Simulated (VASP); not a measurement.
# BPO4: NMR shieldings

Wanted: the shieldings and field gradients at the nuclei of BPO4. The cell has space group P3_121. The start is a cell from a database of measured crystal structures.

Program: VASP 6.6.1. Level of theory: LDA; plane waves and PAW (P, O, B), in the first sound run; inputs show where later runs differ. Results are calculated unless marked as measured.

Report form: the programs' logs are mostly left out.

## 1. The starting structure

It takes space group P3_121 (No. 152, trigonal). Conventional cell: a = 4.461 Å, b = 4.461 Å, c = 9.900 Å, α = 90.00°, β = 90.00°, γ = 120.00°. Nearest to P lie 4 O at 1.51 to 1.53 Å. Nearest to O lie 1 B at 1.45 Å and 1 P at 1.53 Å. O has 1 B at 1.47 Å and 1 P at 1.51 Å nearest. Nearest to B lie 4 O at 1.45 to 1.47 Å. Farther neighbours and most contacts between anions are not listed.

## 2. Ground state

Linear response needs an insulator, so the gap is checked first.

The input, INCAR:

```
SYSTEM = BPO4
PREC = Accurate
ENCUT = 520
EDIFF = 1E-07
NELM = 100
ISMEAR = 0
SIGMA = 0.01
LREAL = .FALSE.
ALGO = Normal
GGA = CA
NBANDS = 66
LORBIT = 11
LWAVE = .FALSE.
LCHARG = .FALSE.
KPAR = 4
NCORE = 2
```

The input, POSCAR:

```
BPO4
1.0
    4.4605000000      0.0000000000      0.0000000000
   -2.2302500000      3.8629063136      0.0000000000
    0.0000000000      0.0000000000      9.9000000000
P O B
3 12 3
Direct
    0.5361000000      0.5361000000      0.5000000000
    0.0000000000      0.4639000000      0.1666666667
    0.4639000000      0.0000000000      0.8333333333
    0.5931000000      0.8646000000      0.9484333333
    0.1354000000      0.7285000000      0.2817666667
    0.2715000000      0.4069000000      0.6151000000
    0.8646000000      0.5931000000      0.0515666667
    0.7285000000      0.1354000000      0.7182333333
    0.4069000000      0.2715000000      0.3849000000
    0.5948000000      0.8768000000      0.4439433333
    0.1232000000      0.7180000000      0.7772766667
    0.2820000000      0.4052000000      0.1106100000
    0.8768000000      0.5948000000      0.5560566667
    0.7180000000      0.1232000000      0.2227233333
    0.4052000000      0.2820000000      0.8893900000
    0.5362000000      0.5362000000      0.0000000000
    0.0000000000      0.4638000000      0.6666666667
    0.4638000000      0.0000000000      0.3333333333
```

The input, KPOINTS:

```
Automatic mesh
0
Gamma
5 5 2
0 0 0
```

Potentials, in the order of the species: P, O and B (PBE family, release 64).

On the command line:

```sh
$ mpirun -np 8 vasp_std
```

Run time: 41 s. Hardware: 8 MPI ranks of Intel Xeon Platinum 8259CL at 2.50GHz (Skylake/Cascade Lake), shared host; peak memory 1.7 GiB.

The gap is read on the k-mesh alone, so it is an upper bound where the band edges lie off the mesh. The PAW data sets were made with PBE, though LDA sets exist; this is a small mismatch.

A gap read on the k-mesh alone can miss the band edges.

This step gave:

```
free energy (TOTEN)            : -151.4341 eV
Fermi energy                   : 1.942 eV
pressure                       : 0.2058 GPa
gap on the k-mesh              : 7.256 eV
least direct gap on the k-mesh : 7.361 eV
```

The cell has a gap of 7.26 eV on this mesh. Forces of up to 0.82 eV/Å remain in these settings, with PBE data sets under LDA.

## 3. Shielding tensors

This step: chemical shifts by linear response (GIPAW), LDA; plane waves and PAW (P, O, B) (VASP 6.6.1).

LCHIMAG computes the induced currents by linear response. It needs tightly converged orbitals and a cutoff well above the default; LEFG adds the field gradients at no cost.

The input, INCAR:

```
SYSTEM = BPO4
PREC = Accurate
ENCUT = 520
EDIFF = 1E-08
NELM = 100
ISMEAR = 0
SIGMA = 0.01
LREAL = Auto
ALGO = Normal
GGA = CA
NBANDS = 66
LWAVE = .FALSE.
LCHARG = .FALSE.
KPAR = 4
LCHIMAG = .TRUE.
LEFG = .TRUE.
DQ = 0.001
ICHIBARE = 1
LNMR_SYM_RED = .TRUE.
```

POSCAR is that of step 2.

The input, KPOINTS:

```
Automatic mesh
0
Gamma
4 4 2
0 0 0
```

The projector-augmented-wave data sets are P, O and B (LDA family, release 64).

On the command line:

```sh
$ mpirun -np 8 vasp_std
```

It took 26 min on 8 MPI ranks; peak memory 4.1 GiB.

The atoms bear forces, and field gradients depend strongly on their positions.

Numbers from this step:

| Quantity | Value |
| --- | --- |
| free energy (TOTEN) | -152.0569 eV |
| Fermi energy | 2.014 eV |
| pressure | -1.540 GPa |
| gap on the k-mesh | 7.267 eV |
| least direct gap on the k-mesh | 7.359 eV |

Valence and core; the G = 0 term is that of a spherical sample. NMR shielding, by row:

| atom | isotropic shielding (ppm) | span (ppm) | skew | isotropic shielding without the G = 0 term (ppm) |
| --- | --- | --- | --- | --- |
| P1 | 329.8 | 29.47 | -0.2205 | 320.1 |
| P2 | 329.8 | 29.47 | -0.2205 | 320.1 |
| P3 | 329.8 | 29.46 | -0.2197 | 320.1 |
| O4 | 159.8 | 59.94 | 0.7321 | 150.1 |
| O5 | 159.8 | 59.93 | 0.7319 | 150.1 |
| O6 | 159.8 | 59.94 | 0.7322 | 150.1 |
| O7 | 159.8 | 59.94 | 0.7322 | 150.1 |
| O8 | 159.8 | 59.94 | 0.7321 | 150.1 |
| O9 | 159.8 | 59.93 | 0.7319 | 150.1 |
| O10 | 165.3 | 63.25 | 0.7342 | 155.6 |
| O11 | 165.3 | 63.25 | 0.7339 | 155.6 |
| O12 | 165.3 | 63.24 | 0.7343 | 155.6 |
| O13 | 165.3 | 63.24 | 0.7343 | 155.6 |
| O14 | 165.3 | 63.25 | 0.7342 | 155.6 |
| O15 | 165.3 | 63.25 | 0.7339 | 155.6 |
| B16 | 97.95 | 2.356 | -0.9675 | 88.29 |
| B17 | 97.95 | 2.356 | -0.9675 | 88.29 |
| B18 | 97.95 | 2.353 | -0.964 | 88.29 |

Electric field gradients, by row:

| atom | Vxx (V/Å²) | Vyy (V/Å²) | Vzz (V/Å²) | asymmetry |
| --- | --- | --- | --- | --- |
| P1 | 14.63 | 0.763 | -15.4 | 0.901 |
| P2 | 14.63 | 0.763 | -15.4 | 0.901 |
| P3 | 14.63 | 0.763 | -15.4 | 0.901 |
| O4 | -77.95 | -43.52 | 121.5 | 0.283 |
| O5 | -77.95 | -43.52 | 121.5 | 0.283 |
| O6 | -77.94 | -43.52 | 121.5 | 0.283 |
| O7 | -77.95 | -43.52 | 121.5 | 0.283 |
| O8 | -77.95 | -43.52 | 121.5 | 0.283 |
| O9 | -77.94 | -43.52 | 121.5 | 0.283 |
| O10 | -76.98 | -43.5 | 120.5 | 0.278 |
| O11 | -76.98 | -43.5 | 120.5 | 0.278 |
| O12 | -76.98 | -43.5 | 120.5 | 0.278 |
| O13 | -76.98 | -43.5 | 120.5 | 0.278 |
| O14 | -76.98 | -43.5 | 120.5 | 0.278 |
| O15 | -76.98 | -43.5 | 120.5 | 0.278 |
| B16 | 1.439 | 0.937 | -2.376 | 0.211 |
| B17 | 1.439 | 0.936 | -2.376 | 0.212 |
| B18 | 1.439 | 0.936 | -2.376 | 0.212 |

## 4. Results

```json
{"P, isotropic shielding": "329.8 ppm", "O, isotropic shielding": "159.8, 165.3 ppm", "B, isotropic shielding": "97.9 ppm"}
```

In words: At LDA the isotropic shieldings are P 329.8 ppm; O 159.8, 165.3 ppm; B 97.9 ppm. The widest tensor is that of O10, with a span (largest less smallest principal value) of 63.3 ppm. The largest field gradient is Vzz = 121 V/Å² at O5. Shifts were not obtained, since a shift is the shielding of a reference compound, computed alike, less these values; differences between sites of one element need no reference, and the more shielded site has the lower shift. The G = 0 term is the part set by the sample's shape, taken here for a sphere. No finer mesh was run. The cell has space group P3_121. The atoms weren't relaxed and carry forces of up to 0.59 eV/Å at LDA in the first shielding run, so the numbers belong to the given coordinates, and a relaxation would change them.

[Lines on the potential files, build, host, timing and source positions are cut from VASP's logs without a mark.]

[Logs are printed without paths, hosts, clocks, repeated set-up lines and the standing remarks that a program may print on its own settings, such as how far it seeks lower states.]

[Hosts, paths, dates, database ids (printed as entryN), source tags and the programs' standing remarks are cut or masked in the printed files.]
